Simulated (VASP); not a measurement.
# ScGa (Cmcm) in VASP: a series of runs

Runs on ScGa. Level: r2SCAN. Tasks: single point.

Everything below comes from runs of VASP 6.6.1. Logs are shortened: lines on timing, memory, paths and dates and some standing lists are left out, and cuts for length are marked.

## Step 1: The cell of the first run

The structure is orthorhombic, space group Cmcm (No. 63). The conventional cell has a = 4.055 Å, b = 10.176 Å, c = 3.867 Å, α = 90.00°, β = 90.00°, γ = 90.00°. Sc (site symmetry m2m) has 7 Ga at 2.86 to 3.01 Å and 10 Sc at 3.41 to 4.06 Å within 4.1 Å. Ga (site symmetry m2m) has 2 Ga at 2.54 Å and 7 Sc at 2.86 to 3.01 Å within 3.3 Å.

## Step 2: Single point, r2SCAN

The input, POSCAR:

```
ScGa
1.0
    2.0277357632     -5.0881084563      0.0000000000
    2.0277357632      5.0881084563      0.0000000000
    0.0000000000      0.0000000000      3.8670243487
Sc Ga
2 2
Direct
    0.8621849729      0.1378150271      0.2500000000
    0.1378150271      0.8621849729      0.7500000000
    0.5805878125      0.4194121875      0.2500000000
    0.4194121875      0.5805878125      0.7500000000
```

The input, INCAR.step1:

```
SYSTEM = ScGa
ALGO = Normal
EDIFF = 1E-4
ENCUT = 520
GGA = PE
ISMEAR = -1
LASPH = .True.
LCHARG = .False.
LREAL = .False.
LWAVE = .True.
NBANDS = 32
NELM = 80
PREC = Accurate
SIGMA = 0.1
```

The input, INCAR.step2:

```
SYSTEM = ScGa
ALGO = Normal
EDIFF = 1E-6
ENCUT = 520
ISIF = 2
ISMEAR = -1
ISTART = 1
LASPH = .True.
LCHARG = .True.
LELF = .True.
LMIXTAU = .True.
LREAL = .False.
LVHAR = .True.
LWAVE = .False.
METAGGA = R2SCAN
NBANDS = 32
NELM = 80
PREC = Accurate
SIGMA = 0.1
```

The input, KPOINTS:

```
k-points
0
Gamma
  7 7 7
  0 0 0
```

Potentials or basis: VASP PAW PBE potentials, release 64 (Sc_sv, Ga_d).

Command:

```console
$ cat potpaw_PBE.64/Sc_sv/POTCAR potpaw_PBE.64/Ga_d/POTCAR > POTCAR
$ cp INCAR.step1 INCAR
$ mpirun -np 1 vasp_std > vasp.out
$ cp INCAR.step2 INCAR
$ mpirun -np 1 vasp_std > vasp.out
```

OUTCAR:

```text
SYSTEM = ScGa
   EDIFF = 1E-6
   ENCUT = 520
   ISIF = 2
   ISMEAR = -1
   ISTART = 1
   LASPH = .True.
   LREAL = .False.
   METAGGA = R2SCAN
   NELM = 80
   PREC = Accurate

 ion  position               nearest neighbor table
   1  0.862  0.138  0.250-   4 2.86   4 2.86   4 2.86   4 2.86   3 2.87   3 3.01   3 3.01   2 3.41
                             2 3.41
   2  0.138  0.862  0.750-   3 2.86   3 2.86   3 2.86   3 2.86   4 2.87   4 3.01   4 3.01   1 3.41
                             1 3.41
   3  0.581  0.419  0.250-   4 2.54   4 2.54   2 2.86   2 2.86   2 2.86   2 2.86   1 2.87   1 3.01
                             1 3.01
   4  0.419  0.581  0.750-   3 2.54   3 2.54   1 2.86   1 2.86   1 2.86   1 2.86   2 2.87   2 3.01
                             2 3.01

  LATTYP: Found a base centered orthorhombic cell.
 ALAT       =     4.0554715264
 B/A-ratio  =     2.5092561608
 C/A-ratio  =     0.9535326098

  Lattice vectors:

 A1 = (   2.0277357632,  -5.0881084563,   0.0000000000)
 A2 = (   2.0277357632,   5.0881084563,   0.0000000000)
 A3 = (   0.0000000000,   0.0000000000,   3.8670243487)

Analysis of symmetry for initial positions (statically):
=====================================================================
 Subroutine PRICEL returns:
 Original cell was already a primitive cell.

 Routine SETGRP: Setting up the symmetry group for a
 base centered orthorhombic supercell.

 Subroutine GETGRP returns: Found  8 space group operations
 (whereof  4 operations were pure point group operations)
 out of a pool of  8 trial point group operations.

The static configuration has the point symmetry C_2h.
 The point group associated with its full space group is D_2h.

Analysis of symmetry for dynamics (positions and initial velocities):
=====================================================================
 Subroutine PRICEL returns:
 Original cell was already a primitive cell.

 Routine SETGRP: Setting up the symmetry group for a
 base centered orthorhombic supercell.

 Subroutine GETGRP returns: Found  8 space group operations
 (whereof  4 operations were pure point group operations)
 out of a pool of  8 trial point group operations.

The dynamic configuration has the point symmetry C_2h.
 The point group associated with its full space group is D_2h.

 Subroutine INISYM returns: Found  8 space group operations
 (whereof  4 operations are pure point group operations),
 and found     1 'primitive' translations

----------------------------------------------------------------------------------------

                                     Primitive cell

  volume of cell :      79.7948

  direct lattice vectors                    reciprocal lattice vectors
     2.027735763 -5.088108456  0.000000000     0.246580451 -0.098268346  0.000000000
     2.027735763  5.088108456  0.000000000     0.246580451  0.098268346  0.000000000
     0.000000000  0.000000000  3.867024349     0.000000000  0.000000000  0.258596768

  length of vectors
     5.477276695  5.477276695  3.867024349     0.265440364  0.265440364  0.258596768

  position of ions in fractional coordinates (direct lattice)
     0.862184973  0.137815027  0.250000000
     0.137815027  0.862184973  0.750000000
     0.580587812  0.419412188  0.250000000
     0.419412188  0.580587812  0.750000000

  ion indices of the primitive-cell ions
   primitive index   ion index
                 1           1
                 2           2
                 3           3
                 4           4

----------------------------------------------------------------------------------------

 KPOINTS: k-points

Automatic generation of k-mesh.
 Grid dimensions read from file:
 generate k-points for:    7    7    7

 Generating k-lattice:

  Cartesian coordinates                     Fractional coordinates (reciprocal lattice)
     0.035225779 -0.014038335  0.000000000     0.142857143 -0.000000000  0.000000000
     0.035225779  0.014038335  0.000000000    -0.000000000  0.142857143  0.000000000
     0.000000000  0.000000000  0.036942395     0.000000000  0.000000000  0.142857143

  Length of vectors
     0.037920052  0.037920052  0.036942395

  Shift w.r.t. Gamma in fractional coordinates (k-lattice)
     0.000000000  0.000000000  0.000000000

 Subroutine IBZKPT returns following result:
 ===========================================

 Found     64 irreducible k-points:

 Following reciprocal coordinates:
            Coordinates               Weight
  0.000000  0.000000  0.000000      1.000000
  0.142857  0.000000  0.000000      4.000000
  0.285714  0.000000  0.000000      4.000000
  0.428571  0.000000  0.000000      4.000000
  0.142857  0.142857  0.000000      2.000000
  0.285714  0.142857  0.000000      4.000000
[... 16 lines left out ...]
  0.428571  0.142857  0.142857      8.000000
 -0.428571  0.142857  0.142857      8.000000
 [... further k-points ...]
   k-points           NKPTS =     64   k-points in BZ     NKDIM =     64   number of bands    NBANDS=     32
   number of dos      NEDOS =    301   number of ions     NIONS =      4
   total plane-waves  NPLWV =  52920
   dimension x,y,z NGX =    42 NGY =   42 NGZ =   30
   dimension x,y,z NGXF=    84 NGYF=   84 NGZF=   60
   ions per type =               2   2
   NGX,Y,Z   is equivalent  to a cutoff of  12.75, 12.75, 12.90 a.u.
   NGXF,Y,Z  is equivalent  to a cutoff of  25.50, 25.50, 25.79 a.u.
 SYSTEM =  ScGa
   PREC   = accura    normal or accurate (medium, high low for compatibility)
   ISTART =      1    job   : 0-new  1-cont  2-samecut
   ICHARG =      0    charge: 1-file 2-atom 10-const
   ISPIN  =      1    spin polarized calculation?
   LNONCOLLINEAR =      F non collinear calculations
   LSORBIT =      F    spin-orbit coupling
   LASPH  =      T    aspherical Exc in radial PAW
   ENCUT  =  520.0 eV  38.22 Ry    6.18 a.u.  10.18 10.18  7.19*2*pi/ulx,y,z
   NELM   =     80;   NELMIN=  2; NELMDL=  0     # of ELM steps
   EDIFF  = 0.1E-05   stopping-criterion for ELM
   LREAL  =      F    real-space projection
   EDIFFG = 0.1E-04   stopping-criterion for IOM
   NSW    =      0    number of steps for IOM
   IBRION =     -1    ionic relax: 0-MD 1-quasi-New 2-CG
   NFREE  =      0    steps in history (QN), initial steepest desc. (CG)
   ISIF   =      2    stress and relaxation
   ISYM   =      2    0-nonsym 1-usesym 2-fastsym
   POTIM  = 0.5000    time-step for ionic-motion
   TEBEG  =    0.0;   TEEND  =   0.0 temperature during run
   PSTRESS=    0.0 pullay stress
   NELECT =      48.0000    total number of electrons
   NUPDOWN=      -1.0000    fix difference up-down
   EMIN   =  10.00;   EMAX   =-10.00  energy-range for DOS
   EFERMI =   0.00;   METHOD = LEGACY
   ISMEAR =    -1;   SIGMA  =   0.10  broadening in eV -4-tet -1-fermi 0-gaus
   EFERMI_NEDOS =   21; number of points for ismear=-14 and -15
   IALGO  =     38    algorithm
   IMIX   =      4    mixing-type and parameters
     AMIX     =   0.40;   BMIX     =  1.00
     AMIX_MAG =   1.60;   BMIX_MAG =  1.00
  volume/ion in A,a.u.               =      19.95       134.62
  Fermi-wavevector in a.u.,A,eV,Ry     =   1.381965  2.611535 25.984776  1.909827
  Thomas-Fermi vector in A             =   2.506700
   LORBIT       =      0    0 simple, 1 ext, 2 COOP (PROOUT), +10 PAW based schemes
   METAGGA = R2SCAN    functional components
   LHFCALC =     F    Hartree Fock is set to
   AEXX    =    0.0000 exact exchange contribution
   IVDW    =     0    specifies the selected vdW correction
   LEPSILON=     F    determine dielectric tensor
   LRPA    =     F    only Hartree local field effects (RPA)
 non-spin polarized calculation
  energy-cutoff  :      520.00
  volume of cell :       79.79
 maximum number of plane-waves:      2195
 NGX is ok and might be reduce to    42
   NGX = 21   NGY = 21   NGZ = 15

 number of electron      47.9999991 magnetization

 Free energy of the ion-electron system (eV)
  ---------------------------------------------------
  ext. energy  EPLUGINS =         0.00000000
  ---------------------------------------------------
  free energy    TOTEN  =       -48.42784373 eV

  energy without entropy =      -48.32779715  energy(sigma->0) =      -48.37782044

 E-fermi :   4.7854     XC(G=0): -11.5943

 val. band max:        4.7528256706   @ k =   0.2857   0.1429   0.4286
 cond. band min:       4.7912556653   @ k =  -0.2857   0.2857   0.1429
 fundamental gap:      0.0384299946
 Fermi energy:         4.7853703834

 k-point     1 :       0.0000    0.0000    0.0000
  band No.  band energies     occupation
      1     -46.8991      2.00000
      2     -46.8757      2.00000
      3     -24.6312      2.00000
      4     -24.5627      2.00000
      5     -24.5409      2.00000
      6     -24.5358      2.00000
[... 24 lines left out ...]
     31       8.1441      0.00000
     32       9.5876      0.00000

 k-point     2 :       0.1429    0.0000    0.0000
  band No.  band energies     occupation
      1     -46.8980      2.00000
      2     -46.8763      2.00000
      3     -24.6285      2.00000
      4     -24.5700      2.00000
      5     -24.5452      2.00000
      6     -24.5329      2.00000
[... 24 lines left out ...]
     31       8.3541      0.00000
     32       8.6179      0.00000

 k-point     3 :       0.2857    0.0000    0.0000
  band No.  band energies     occupation
      1     -46.8953      2.00000
      2     -46.8779      2.00000
      3     -24.6239      2.00000
      4     -24.5869      2.00000
      5     -24.5512      2.00000
      6     -24.5258      2.00000
[... 24 lines left out ...]
     31       8.2157      0.00000
     32       9.0251      0.00000

 k-point     4 :       0.4286    0.0000    0.0000
  band No.  band energies     occupation
      1     -46.8926      2.00000
      2     -46.8797      2.00000
      3     -24.6221      2.00000
      4     -24.6014      2.00000
      5     -24.5511      2.00000
      6     -24.5185      2.00000
[... 654 lines left out ...]
     31       8.4106      0.00000
     32       8.8444      0.00000

 k-point    23 :       0.4286    0.1429    0.1429
  band No.  band energies     occupation
      1     -46.8906      2.00000
      2     -46.8809      2.00000
      3     -24.6186      2.00000
      4     -24.5948      2.00000
      5     -24.5597      2.00000
      6     -24.5245      2.00000
[... 24 lines left out ...]
     31       8.2007      0.00000
     32       8.6248      0.00000

 k-point    24 :      -0.4286    0.1429    0.1429
  band No.  band energies     occupation
      1     -46.8918      2.00000
      2     -46.8805      2.00000
      3     -24.6119      2.00000
      4     -24.5913      2.00000
      5     -24.5504      2.00000
      6     -24.5256      2.00000
[... 24 lines left out ...]
     31       8.1125      0.00000
     32       8.6649      0.00000

 [... further k-points ...]

------------------------ aborting loop because EDIFF is reached ----------------------------------------

  FORCE on cell =-STRESS in cart. coord.  units (eV):
  Direction    XX          YY          ZZ          XY          YZ          ZX
  --------------------------------------------------------------------------------------
  -------------------------------------------------------------------------------------
  Total        0.1045981      0.0990435      0.0786908      0.0000000      0.0000000      0.0000000
  in kB        2.1001953      1.9886659      1.5800095      0.0000000      0.0000000      0.0000000
  external PRESSURE =       1.8896236 kB  Pullay stress =       0.0000000 kB

 VOLUME and BASIS-vectors are now :
 -----------------------------------------------------------------------------
  energy-cutoff  :      520.00
  volume of cell :       79.79
      direct lattice vectors                 reciprocal lattice vectors
     2.027735763 -5.088108456  0.000000000     0.246580451 -0.098268346  0.000000000
     2.027735763  5.088108456  0.000000000     0.246580451  0.098268346  0.000000000
     0.000000000  0.000000000  3.867024349     0.000000000  0.000000000  0.258596768

 POSITION                                       TOTAL-FORCE (eV/Angst)
 -----------------------------------------------------------------------------------
      2.02774     -3.68567      0.96676         0.000000      0.007974     -0.000000
      2.02774      3.68567      2.90027         0.000000     -0.007974      0.000000
      2.02774     -0.82008      0.96676         0.000000     -0.007207      0.000000
      2.02774      0.82008      2.90027         0.000000      0.007207      0.000000
 -----------------------------------------------------------------------------------
    total drift:                                0.000000     -0.000000     -0.000000

  FREE ENERGIE OF THE ION-ELECTRON SYSTEM (eV)
  ---------------------------------------------------
  free  energy   TOTEN  =       -48.4278437329 eV

  energy  without entropy=      -48.3277971519  energy(sigma->0) =      -48.37782044
```

It took 5.4 min on 1 thread of Intel Xeon 6975P-C (Granite Rapids), shared host; peak memory 0.33 GiB.

What came out:

```yaml
Free_energy: -48.4278 eV
Pressure: 0.2 GPa
Largest_force: 0.008 eV/Å
Band_gap_on_the_k_mesh: zero (bands 24 and 25 overlap by 1.09 eV)
```

Forces in eV/Å, atoms in the order of the input:
```
Sc   0.000  0.008  0.000
Sc   0.000 -0.008  0.000
Ga   0.000 -0.007  0.000
Ga   0.000  0.007  0.000
```

Caveat: the PAW data sets were made with another functional, which shifts forces and pressure a little.

## Step 3: Single point, r2SCAN

This run uses another cell than the first one, of 18.75 Å³/atom.

The input, POSCAR:

```
ScGa
1.0
    1.9863417900     -4.9842403600      0.0000000000
    1.9863417900      4.9842403600      0.0000000000
    0.0000000000      0.0000000000      3.7880833300
Sc Ga
2 2
Direct
    0.8607932574      0.1392067426      0.2500000000
    0.1392067426      0.8607932574      0.7500000000
    0.5812079386      0.4187920614      0.2500000000
    0.4187920614      0.5812079386      0.7500000000
```

The input, INCAR.step1:

```
SYSTEM = ScGa
PREC = Accurate
ENCUT = 520
ISMEAR = -1
SIGMA = 0.1
LREAL = .FALSE.
LASPH = .TRUE.
NELM = 100
NBANDS = 32
GGA = PE
ALGO = Normal
EDIFF = 1E-4
LWAVE = .TRUE.
LCHARG = .FALSE.
```

The input, INCAR.step2:

```
SYSTEM = ScGa
PREC = Accurate
ENCUT = 520
EDIFF = 1E-7
ISMEAR = -1
SIGMA = 0.1
LREAL = .FALSE.
LASPH = .TRUE.
NELM = 100
ALGO = Normal
ISIF = 2
LWAVE = .FALSE.
LCHARG = .FALSE.
METAGGA = R2SCAN
LMIXTAU = .TRUE.
NBANDS = 32
ISTART = 1
```

The input, KPOINTS:

```
Automatic mesh
0
G
  9 9 9
  0 0 0
```

Potentials or basis: VASP PAW PBE potentials, release 64 (Sc_sv, Ga_d).

Command:

```console
$ cat potpaw_PBE.64/Sc_sv/POTCAR potpaw_PBE.64/Ga_d/POTCAR > POTCAR
$ cp INCAR.step1 INCAR
$ mpirun -np 1 vasp_std > vasp.out
$ cp INCAR.step2 INCAR
$ mpirun -np 1 vasp_std > vasp.out
```

Wall time 9 min (1 thread of Intel Xeon 6975P-C (Granite Rapids), shared host); peak memory 0.39 GiB.

Results (log left out):

```yaml
Free_energy: -48.3461 eV
Pressure: 6.0 GPa
Largest_force: 0.005 eV/Å
Band_gap_on_the_k_mesh: zero (bands 24 and 25 overlap by 1.17 eV)
```

Forces in eV/Å, atoms in the order of the input:
```
Sc   0.000 -0.001  0.000
Sc   0.000  0.001  0.000
Ga   0.000  0.005  0.000
Ga   0.000 -0.005  0.000
```

Stress tensor (GPa, compression positive):
```
5.52 0.00 0.00
0.00 6.67 0.00
0.00 0.00 5.90
```

Levels at points of the mesh, in eV from the Fermi level:
| k point | band 22 | band 23 | band 24 | band 25 | band 26 | band 27 |
| --- | --- | --- | --- | --- | --- | --- |
| (0.00, 0.00, 0.00) | -0.59 | -0.21 | 0.34 | 0.89 | 1.48 | 1.83 |

Caveat: the cell stands under pressure; the PAW data sets were made with another functional, which shifts forces and pressure a little.

The gap in the log of VASP goes by the Fermi energy; the results here count the filled bands.